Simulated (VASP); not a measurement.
# GdIn3 (Pm-3m) in VASP: further runs

GdIn3 is run at these levels: LDA; tasks: single point.

All numbers are computed with VASP 6.6.1; they aren't measurements. Logs are shortened: lines on timing, memory, paths and dates and some standing lists are left out, and cuts for length are marked.

## 1. The cell of the first run

It takes space group Pm-3m (No. 221, cubic). The conventional cell has a = 4.512 Å, b = 4.512 Å, c = 4.512 Å, α = 90.00°, β = 90.00°, γ = 90.00°. Within 4.2 Å of Gd (site symmetry m-3m) lie 12 In at 3.19 Å. In (site symmetry 4/mmm) has 4 Gd at 3.19 Å and 8 In at 3.19 Å within 4.2 Å.

## 2. Single point, LDA, collinear spin, ferromagnetic start

Contents of INCAR:

```
  ALGO = Normal
  EDIFF = 1E-6
  ENCUT = 520
  GGA = CA
  ISIF = 2
  ISMEAR = -1
  ISPIN = 2
  LASPH = True
  LCHARG = False
  LMAXMIX = 6
  LORBIT = 11
  LREAL = False
  LWAVE = False
  MAGMOM = 4.9 0 0 0
  NBANDS = 40
  NELM = 150
  PREC = Accurate
  SIGMA = 0.15
```

Contents of KPOINTS:

```
k-points
0
Gamma
  5 5 5
```

Contents of POSCAR:

```
GdIn3
1.0
    4.5121702450      0.0000000000      0.0000000000
    0.0000000000      4.5121702450      0.0000000000
    0.0000000000      0.0000000000      4.5121702450
Gd In
1 3
Direct
    0.0000000000      0.0000000000      0.0000000000
    0.5000000000      0.0000000000      0.5000000000
    0.0000000000      0.5000000000      0.5000000000
    0.5000000000      0.5000000000      0.0000000000
```

Potentials or basis: VASP PAW PBE potentials, release 64 (Gd, In_d).

Run with:

```bash
cat potpaw_PBE.64/Gd/POTCAR potpaw_PBE.64/In_d/POTCAR > POTCAR
mpirun -np 1 vasp_std > vasp.out
```

OUTCAR:

```text
EDIFF = 1E-6
   ENCUT = 520
   GGA = CA
   ISIF = 2
   ISMEAR = -1
   ISPIN = 2
   LASPH = True
   LORBIT = 11
   LREAL = False
   NELM = 150
   PREC = Accurate

 ion  position               nearest neighbor table
   1  0.000  0.000  0.000-   2 3.19   3 3.19   4 3.19   2 3.19   3 3.19   3 3.19   4 3.19   3 3.19
                             2 3.19   4 3.19   2 3.19   4 3.19
   2  0.500  0.000  0.500-   1 3.19   3 3.19   4 3.19   1 3.19   4 3.19   3 3.19   4 3.19   4 3.19
                             1 3.19   3 3.19   1 3.19   3 3.19
   3  0.000  0.500  0.500-   1 3.19   2 3.19   4 3.19   1 3.19   4 3.19   1 3.19   2 3.19   1 3.19
                             2 3.19   4 3.19   4 3.19   2 3.19
   4  0.500  0.500  0.000-   1 3.19   2 3.19   3 3.19   2 3.19   3 3.19   1 3.19   2 3.19   2 3.19
                             1 3.19   3 3.19   3 3.19   1 3.19

  LATTYP: Found a simple cubic cell.
 ALAT       =     4.5121702450

  Lattice vectors:

 A1 = (   4.5121702450,   0.0000000000,   0.0000000000)
 A2 = (   0.0000000000,   4.5121702450,   0.0000000000)
 A3 = (   0.0000000000,   0.0000000000,   4.5121702450)

Analysis of symmetry for initial positions (statically):
=====================================================================
 Subroutine PRICEL returns:
 Original cell was already a primitive cell.

 Routine SETGRP: Setting up the symmetry group for a
 simple cubic supercell.

 Subroutine GETGRP returns: Found 48 space group operations
 (whereof 48 operations were pure point group operations)
 out of a pool of 48 trial point group operations.

The static configuration has the point symmetry O_h .

Analysis of symmetry for dynamics (positions and initial velocities):
=====================================================================
 Subroutine PRICEL returns:
 Original cell was already a primitive cell.

 Routine SETGRP: Setting up the symmetry group for a
 simple cubic supercell.

 Subroutine GETGRP returns: Found 48 space group operations
 (whereof 48 operations were pure point group operations)
 out of a pool of 48 trial point group operations.

The dynamic configuration has the point symmetry O_h .

Analysis of structural, dynamic, and magnetic symmetry:
=====================================================================
 Subroutine PRICEL returns:
 Original cell was already a primitive cell.

 Routine SETGRP: Setting up the symmetry group for a
 simple cubic supercell.

 Subroutine GETGRP returns: Found 48 space group operations
 (whereof 48 operations were pure point group operations)
 out of a pool of 48 trial point group operations.

The overall configuration has the point symmetry O_h .

 Subroutine INISYM returns: Found 48 space group operations
 (whereof 48 operations are pure point group operations),
 and found     1 'primitive' translations

----------------------------------------------------------------------------------------

                                     Primitive cell

  volume of cell :      91.8663

  direct lattice vectors                    reciprocal lattice vectors
     4.512170245  0.000000000  0.000000000     0.221622843  0.000000000  0.000000000
     0.000000000  4.512170245  0.000000000     0.000000000  0.221622843  0.000000000
     0.000000000  0.000000000  4.512170245     0.000000000  0.000000000  0.221622843

  length of vectors
     4.512170245  4.512170245  4.512170245     0.221622843  0.221622843  0.221622843

  position of ions in fractional coordinates (direct lattice)
     0.000000000  0.000000000  0.000000000
     0.500000000  0.000000000  0.500000000
     0.000000000  0.500000000  0.500000000
     0.500000000  0.500000000  0.000000000

  ion indices of the primitive-cell ions
   primitive index   ion index
                 1           1
                 2           2
                 3           3
                 4           4

----------------------------------------------------------------------------------------

 KPOINTS: k-points

Automatic generation of k-mesh.
 Grid dimensions read from file:
[... 23 lines left out ...]
  0.200000  0.000000  0.000000      6.000000
  0.400000  0.000000  0.000000      6.000000
  0.200000  0.200000  0.000000     12.000000
  0.400000  0.200000  0.000000     24.000000
  0.400000  0.400000  0.000000     12.000000
  0.200000  0.200000  0.200000      8.000000
  0.400000  0.200000  0.200000     24.000000
  0.400000  0.400000  0.200000     24.000000
  0.400000  0.400000  0.400000      8.000000
   k-points           NKPTS =     10   k-points in BZ     NKDIM =     10   number of bands    NBANDS=     40
   number of dos      NEDOS =    301   number of ions     NIONS =      4
   total plane-waves  NPLWV =  46656
   dimension x,y,z NGX =    36 NGY =   36 NGZ =   36
   dimension x,y,z NGXF=    72 NGYF=   72 NGZF=   72
   ions per type =               1   3
   NGX,Y,Z   is equivalent  to a cutoff of  13.26, 13.26, 13.26 a.u.
   NGXF,Y,Z  is equivalent  to a cutoff of  26.53, 26.53, 26.53 a.u.
 SYSTEM =  unknown system
   PREC   = accura    normal or accurate (medium, high low for compatibility)
   ISTART =      0    job   : 0-new  1-cont  2-samecut
   ICHARG =      2    charge: 1-file 2-atom 10-const
   ISPIN  =      2    spin polarized calculation?
   LNONCOLLINEAR =      F non collinear calculations
   LSORBIT =      F    spin-orbit coupling
   LASPH  =      T    aspherical Exc in radial PAW
   ENCUT  =  520.0 eV  38.22 Ry    6.18 a.u.   8.39  8.39  8.39*2*pi/ulx,y,z
   NELM   =    150;   NELMIN=  2; NELMDL= -5     # of ELM steps
   EDIFF  = 0.1E-05   stopping-criterion for ELM
   LREAL  =      F    real-space projection
   EDIFFG = 0.1E-04   stopping-criterion for IOM
   NSW    =      0    number of steps for IOM
   IBRION =     -1    ionic relax: 0-MD 1-quasi-New 2-CG
   NFREE  =      0    steps in history (QN), initial steepest desc. (CG)
   ISIF   =      2    stress and relaxation
   ISYM   =      2    0-nonsym 1-usesym 2-fastsym
   POTIM  = 0.5000    time-step for ionic-motion
   TEBEG  =    0.0;   TEEND  =   0.0 temperature during run
   PSTRESS=    0.0 pullay stress
   NELECT =      57.0000    total number of electrons
   NUPDOWN=      -1.0000    fix difference up-down
   EMIN   =  10.00;   EMAX   =-10.00  energy-range for DOS
   EFERMI =   0.00;   METHOD = LEGACY
   ISMEAR =    -1;   SIGMA  =   0.15  broadening in eV -4-tet -1-fermi 0-gaus
   EFERMI_NEDOS =   21; number of points for ismear=-14 and -15
   IALGO  =     38    algorithm
   IMIX   =      4    mixing-type and parameters
     AMIX     =   0.40;   BMIX     =  1.00
     AMIX_MAG =   1.60;   BMIX_MAG =  1.00
  volume/ion in A,a.u.               =      22.97       154.99
  Fermi-wavevector in a.u.,A,eV,Ry     =   1.396307  2.638638 26.526922  1.949674
  Thomas-Fermi vector in A             =   2.519674
   LORBIT       =     11    0 simple, 1 ext, 2 COOP (PROOUT), +10 PAW based schemes
   GGA     = CA    functional components
   LHFCALC =     F    Hartree Fock is set to
   AEXX    =    0.0000 exact exchange contribution
   IVDW    =     0    specifies the selected vdW correction
   LEPSILON=     F    determine dielectric tensor
   LRPA    =     F    only Hartree local field effects (RPA)
 spin polarized calculation
  energy-cutoff  :      520.00
  volume of cell :       91.87
 maximum number of plane-waves:      2517
 NGX is ok and might be reduce to    36
   NGX = 17   NGY = 17   NGZ = 17

 number of electron      57.0000036 magnetization       6.8609107

 Free energy of the ion-electron system (eV)
  ---------------------------------------------------
  ext. energy  EPLUGINS =         0.00000000
  ---------------------------------------------------
  free energy    TOTEN  =       -23.67974927 eV

  energy without entropy =      -23.49604303  energy(sigma->0) =      -23.58789615

 E-fermi :   7.5667     XC(G=0): -11.3939

 val. band max:        7.5364606127   @ k =   0.2000   0.2000   0.0000
 cond. band min:       7.5683008279   @ k =   0.4000   0.4000   0.0000
 fundamental gap:      0.0318402152
 Fermi energy:         7.5667376048

 spin component 1

 k-point     1 :       0.0000    0.0000    0.0000
  band No.  band energies     occupation
      1     -36.7504      1.00000
      2     -14.4141      1.00000
      3     -14.4141      1.00000
      4     -14.4141      1.00000
      5      -7.1011      1.00000
      6      -7.0987      1.00000
[... 419 lines left out ...]
     39      12.7391      0.00000
     40      15.6304      0.00000
 Fermi energy:         7.5667376048

 spin component 2

 k-point     1 :       0.0000    0.0000    0.0000
  band No.  band energies     occupation
      1     -33.9385      1.00000
      2     -12.3792      1.00000
      3     -12.3792      1.00000
      4     -12.3792      1.00000
      5      -7.1073      1.00000
      6      -7.1055      1.00000
[... 419 lines left out ...]
     39      13.4578      0.00000
     40      15.6844      0.00000

------------------------ aborting loop because EDIFF is reached ----------------------------------------

  FORCE on cell =-STRESS in cart. coord.  units (eV):
  Direction    XX          YY          ZZ          XY          YZ          ZX
  --------------------------------------------------------------------------------------
  -------------------------------------------------------------------------------------
  Total        0.4802941      0.4802941      0.4802941     -0.0000000     -0.0000000     -0.0000000
  in kB        8.3764762      8.3764762      8.3764762     -0.0000000     -0.0000000     -0.0000000
  external PRESSURE =       8.3764762 kB  Pullay stress =       0.0000000 kB

 VOLUME and BASIS-vectors are now :
 -----------------------------------------------------------------------------
  energy-cutoff  :      520.00
  volume of cell :       91.87
      direct lattice vectors                 reciprocal lattice vectors
     4.512170245  0.000000000  0.000000000     0.221622843  0.000000000  0.000000000
     0.000000000  4.512170245  0.000000000     0.000000000  0.221622843  0.000000000
     0.000000000  0.000000000  4.512170245     0.000000000  0.000000000  0.221622843

 POSITION                                       TOTAL-FORCE (eV/Angst)
 -----------------------------------------------------------------------------------
      0.00000      0.00000      0.00000         0.000000      0.000000      0.000000
      2.25609      0.00000      2.25609         0.000000      0.000000      0.000000
      0.00000      2.25609      2.25609         0.000000      0.000000      0.000000
      2.25609      2.25609      0.00000         0.000000      0.000000      0.000000
 -----------------------------------------------------------------------------------
    total drift:                                0.000000      0.000000      0.000000

  FREE ENERGIE OF THE ION-ELECTRON SYSTEM (eV)
  ---------------------------------------------------
  free  energy   TOTEN  =       -23.6797492650 eV

  energy  without entropy=      -23.4960430344  energy(sigma->0) =      -23.58789615

 total charge

# of ion       s       p       d       f       tot
--------------------------------------------------
    1        2.019   5.560   0.636   7.059  15.273
    2        0.935   0.724   9.855   0.000  11.515
    3        0.935   0.724   9.855   0.000  11.515
    4        0.935   0.724   9.855   0.000  11.515
--------------------------------------------------
tot          4.823   7.733  30.202   7.059  49.817

 magnetization (x)

# of ion       s       p       d       f       tot
--------------------------------------------------
    1       -0.003  -0.059   0.087   6.701   6.726
    2       -0.015  -0.008  -0.000   0.000  -0.023
    3       -0.015  -0.008  -0.000   0.000  -0.023
    4       -0.015  -0.008  -0.000   0.000  -0.023
--------------------------------------------------
tot         -0.049  -0.082   0.086   6.701   6.658
```

Run time: 84 s. Hardware: 1 thread of AMD EPYC 9R45 (Zen 5), shared host; peak memory 0.2 GiB.

Results:

```yaml
Free_energy: -23.6797 eV
Pressure: 0.8 GPa
Net_moment: 6.86 μB per cell
Site_moments: Gd +6.73; In -0.02 μB
Valence_electrons_inside_the_program's_atomic_spheres: Gd 15.27; In 11.52
```

Caveat: the PAW data sets were made with another functional, which shifts forces and pressure a little; spin-orbit coupling is left out, which moves the levels of the heavy elements; semilocal functionals describe open f shells poorly, which spoils levels, moments and volumes. The state reached can hang on the start; a lower one may exist.

## 3. Single point, LDA, collinear spin, ferromagnetic start

This run uses another cell than the first one, of 23.63 Å³/atom.

Contents of INCAR:

```
PREC = Accurate
ENCUT = 520
EDIFF = 1E-6
ISMEAR = -1
SIGMA = 0.15
LREAL = F
LASPH = T
NELM = 150
ALGO = Normal
ISIF = 2
LWAVE = F
LCHARG = F
ISPIN = 2
MAGMOM = 4.9 0 0 0
LORBIT = 11
LMAXMIX = 6
GGA = CA
NBANDS = 40
```

Contents of KPOINTS:

```
regular mesh
0
Gamma
  5 5 5
```

Contents of POSCAR:

```
GdIn3
1.0
    4.5553515314      0.0000000000      0.0000000000
    0.0000000000      4.5553515314      0.0000000000
    0.0000000000      0.0000000000      4.5553515314
Gd In
1 3
Direct
    0.0000000000      0.0000000000      0.0000000000
    0.5000000000      0.0000000000      0.5000000000
    0.0000000000      0.5000000000      0.5000000000
    0.5000000000      0.5000000000      0.0000000000
```

Potentials or basis: VASP PAW PBE potentials, release 64 (Gd, In_d).

Run with:

```bash
cat potpaw_PBE.64/Gd/POTCAR potpaw_PBE.64/In_d/POTCAR > POTCAR
mpirun -np 1 vasp_std > vasp.out
```

Wall time 82 s (1 thread of AMD EPYC 9R45 (Zen 5), shared host); peak memory 0.2 GiB.

It converged, with:

```yaml
Free_energy: -23.6798 eV
Pressure: -1.0 GPa
Net_moment: 6.87 μB per cell
Site_moments: Gd +6.72; In -0.02 μB
Valence_electrons_inside_the_program's_atomic_spheres: Gd 15.26; In 11.49
```

Levels at points of the mesh, in eV from the Fermi level:
Spin up:
```
           k point  band 30  band 31  band 32  band 33  band 34  band 35
(0.00, 0.00, 0.00)    -1.29    -1.29    -1.29     2.23     2.23     2.23
```
Spin down:
| k point | band 21 | band 22 | band 23 | band 24 | band 25 | band 26 | band 27 | band 28 | band 29 | band 30 |
| --- | --- | --- | --- | --- | --- | --- | --- | --- | --- | --- |
| (0.00, 0.00, 0.00) | -2.73 | -2.73 | -1.35 | -1.35 | -1.35 | 0.59 | 0.59 | 0.59 | 0.76 | 0.91 |

Caveat: the PAW data sets were made with another functional, which shifts forces and pressure a little; spin-orbit coupling is left out, which moves the levels of the heavy elements; semilocal functionals describe open f shells poorly, which spoils levels, moments and volumes.

## 4. Single point, LDA, collinear spin, ferromagnetic start

This run uses another cell than the first one, of 24.30 Å³/atom.

INCAR is that of step 3.

Contents of KPOINTS:

```
Automatic mesh
0
Gamma
  5 5 5
```

Contents of POSCAR:

```
GdIn3
1.0
    4.5977293280      0.0000000000      0.0000000000
    0.0000000000      4.5977293280      0.0000000000
    0.0000000000      0.0000000000      4.5977293280
Gd In
1 3
Direct
    0.0000000000      0.0000000000      0.0000000000
    0.5000000000      0.0000000000      0.5000000000
    0.0000000000      0.5000000000      0.5000000000
    0.5000000000      0.5000000000      0.0000000000
```

Run with:

```bash
cat potpaw_PBE.64/Gd/POTCAR potpaw_PBE.64/In_d/POTCAR > POTCAR
mpirun -np 1 vasp_std > vasp.out
```

It took 84 s on 1 thread of AMD EPYC 9R45 (Zen 5), shared host; peak memory 0.2 GiB.

The run converged. Its results:

| Quantity | Value |
| --- | --- |
| Free energy | -23.6516 eV |
| Pressure | -2.6 GPa |
| Net moment | 6.88 μB per cell |
| Site moments | Gd +6.72; In -0.02 μB |
| Valence electrons inside the program's atomic spheres | Gd 15.24; In 11.47 |

Levels at points of the mesh, in eV from the Fermi level:
Spin up:
| k point | band 29 | band 30 | band 31 | band 32 | band 33 | band 34 | band 35 | band 36 |
| --- | --- | --- | --- | --- | --- | --- | --- | --- |
| (0.00, 0.00, 0.00) | -2.83 | -1.25 | -1.25 | -1.25 | 2.19 | 2.19 | 2.19 | 3.03 |
Spin down:
| k point | band 23 | band 24 | band 25 | band 26 | band 27 | band 28 |
| --- | --- | --- | --- | --- | --- | --- |
| (0.00, 0.00, 0.00) | -1.30 | -1.30 | -1.30 | 0.57 | 0.57 | 0.57 |

Caveat: the PAW data sets were made with another functional, which shifts forces and pressure a little; spin-orbit coupling is left out, which moves the levels of the heavy elements; semilocal functionals describe open f shells poorly, which spoils levels, moments and volumes. The state reached can hang on the start; a lower one may exist.

## 5. Overview

| cell | gap on the mesh (eV) | pressure (GPa) | moment (μB) |
| --- | --- | --- | --- |
| a = 4.512 Å, 4 atoms | none | 0.8 | 6.86 |
| a = 4.555 Å, 4 atoms | none | -1.0 | 6.87 |
| a = 4.598 Å, 4 atoms | none | -2.6 | 6.88 |

Alike in all rows: task single point; level LDA; potentials or basis VASP PAW PBE potentials, release 64 (Gd, In_d); spin collinear, ferromagnetic start; k mesh 5 × 5 × 5; cutoff (eV) 520; smearing fermi-dirac 0.15 eV.

Caveats: the PAW data sets were made with another functional, which shifts forces and pressure a little; spin-orbit coupling is left out, which moves the levels of the heavy elements; semilocal functionals describe open f shells poorly, which spoils levels, moments and volumes.

Total energies depend on the potentials used, so only differences within one code and one set of settings carry meaning.

The gap in the log of VASP goes by the Fermi energy; the results here count the filled bands.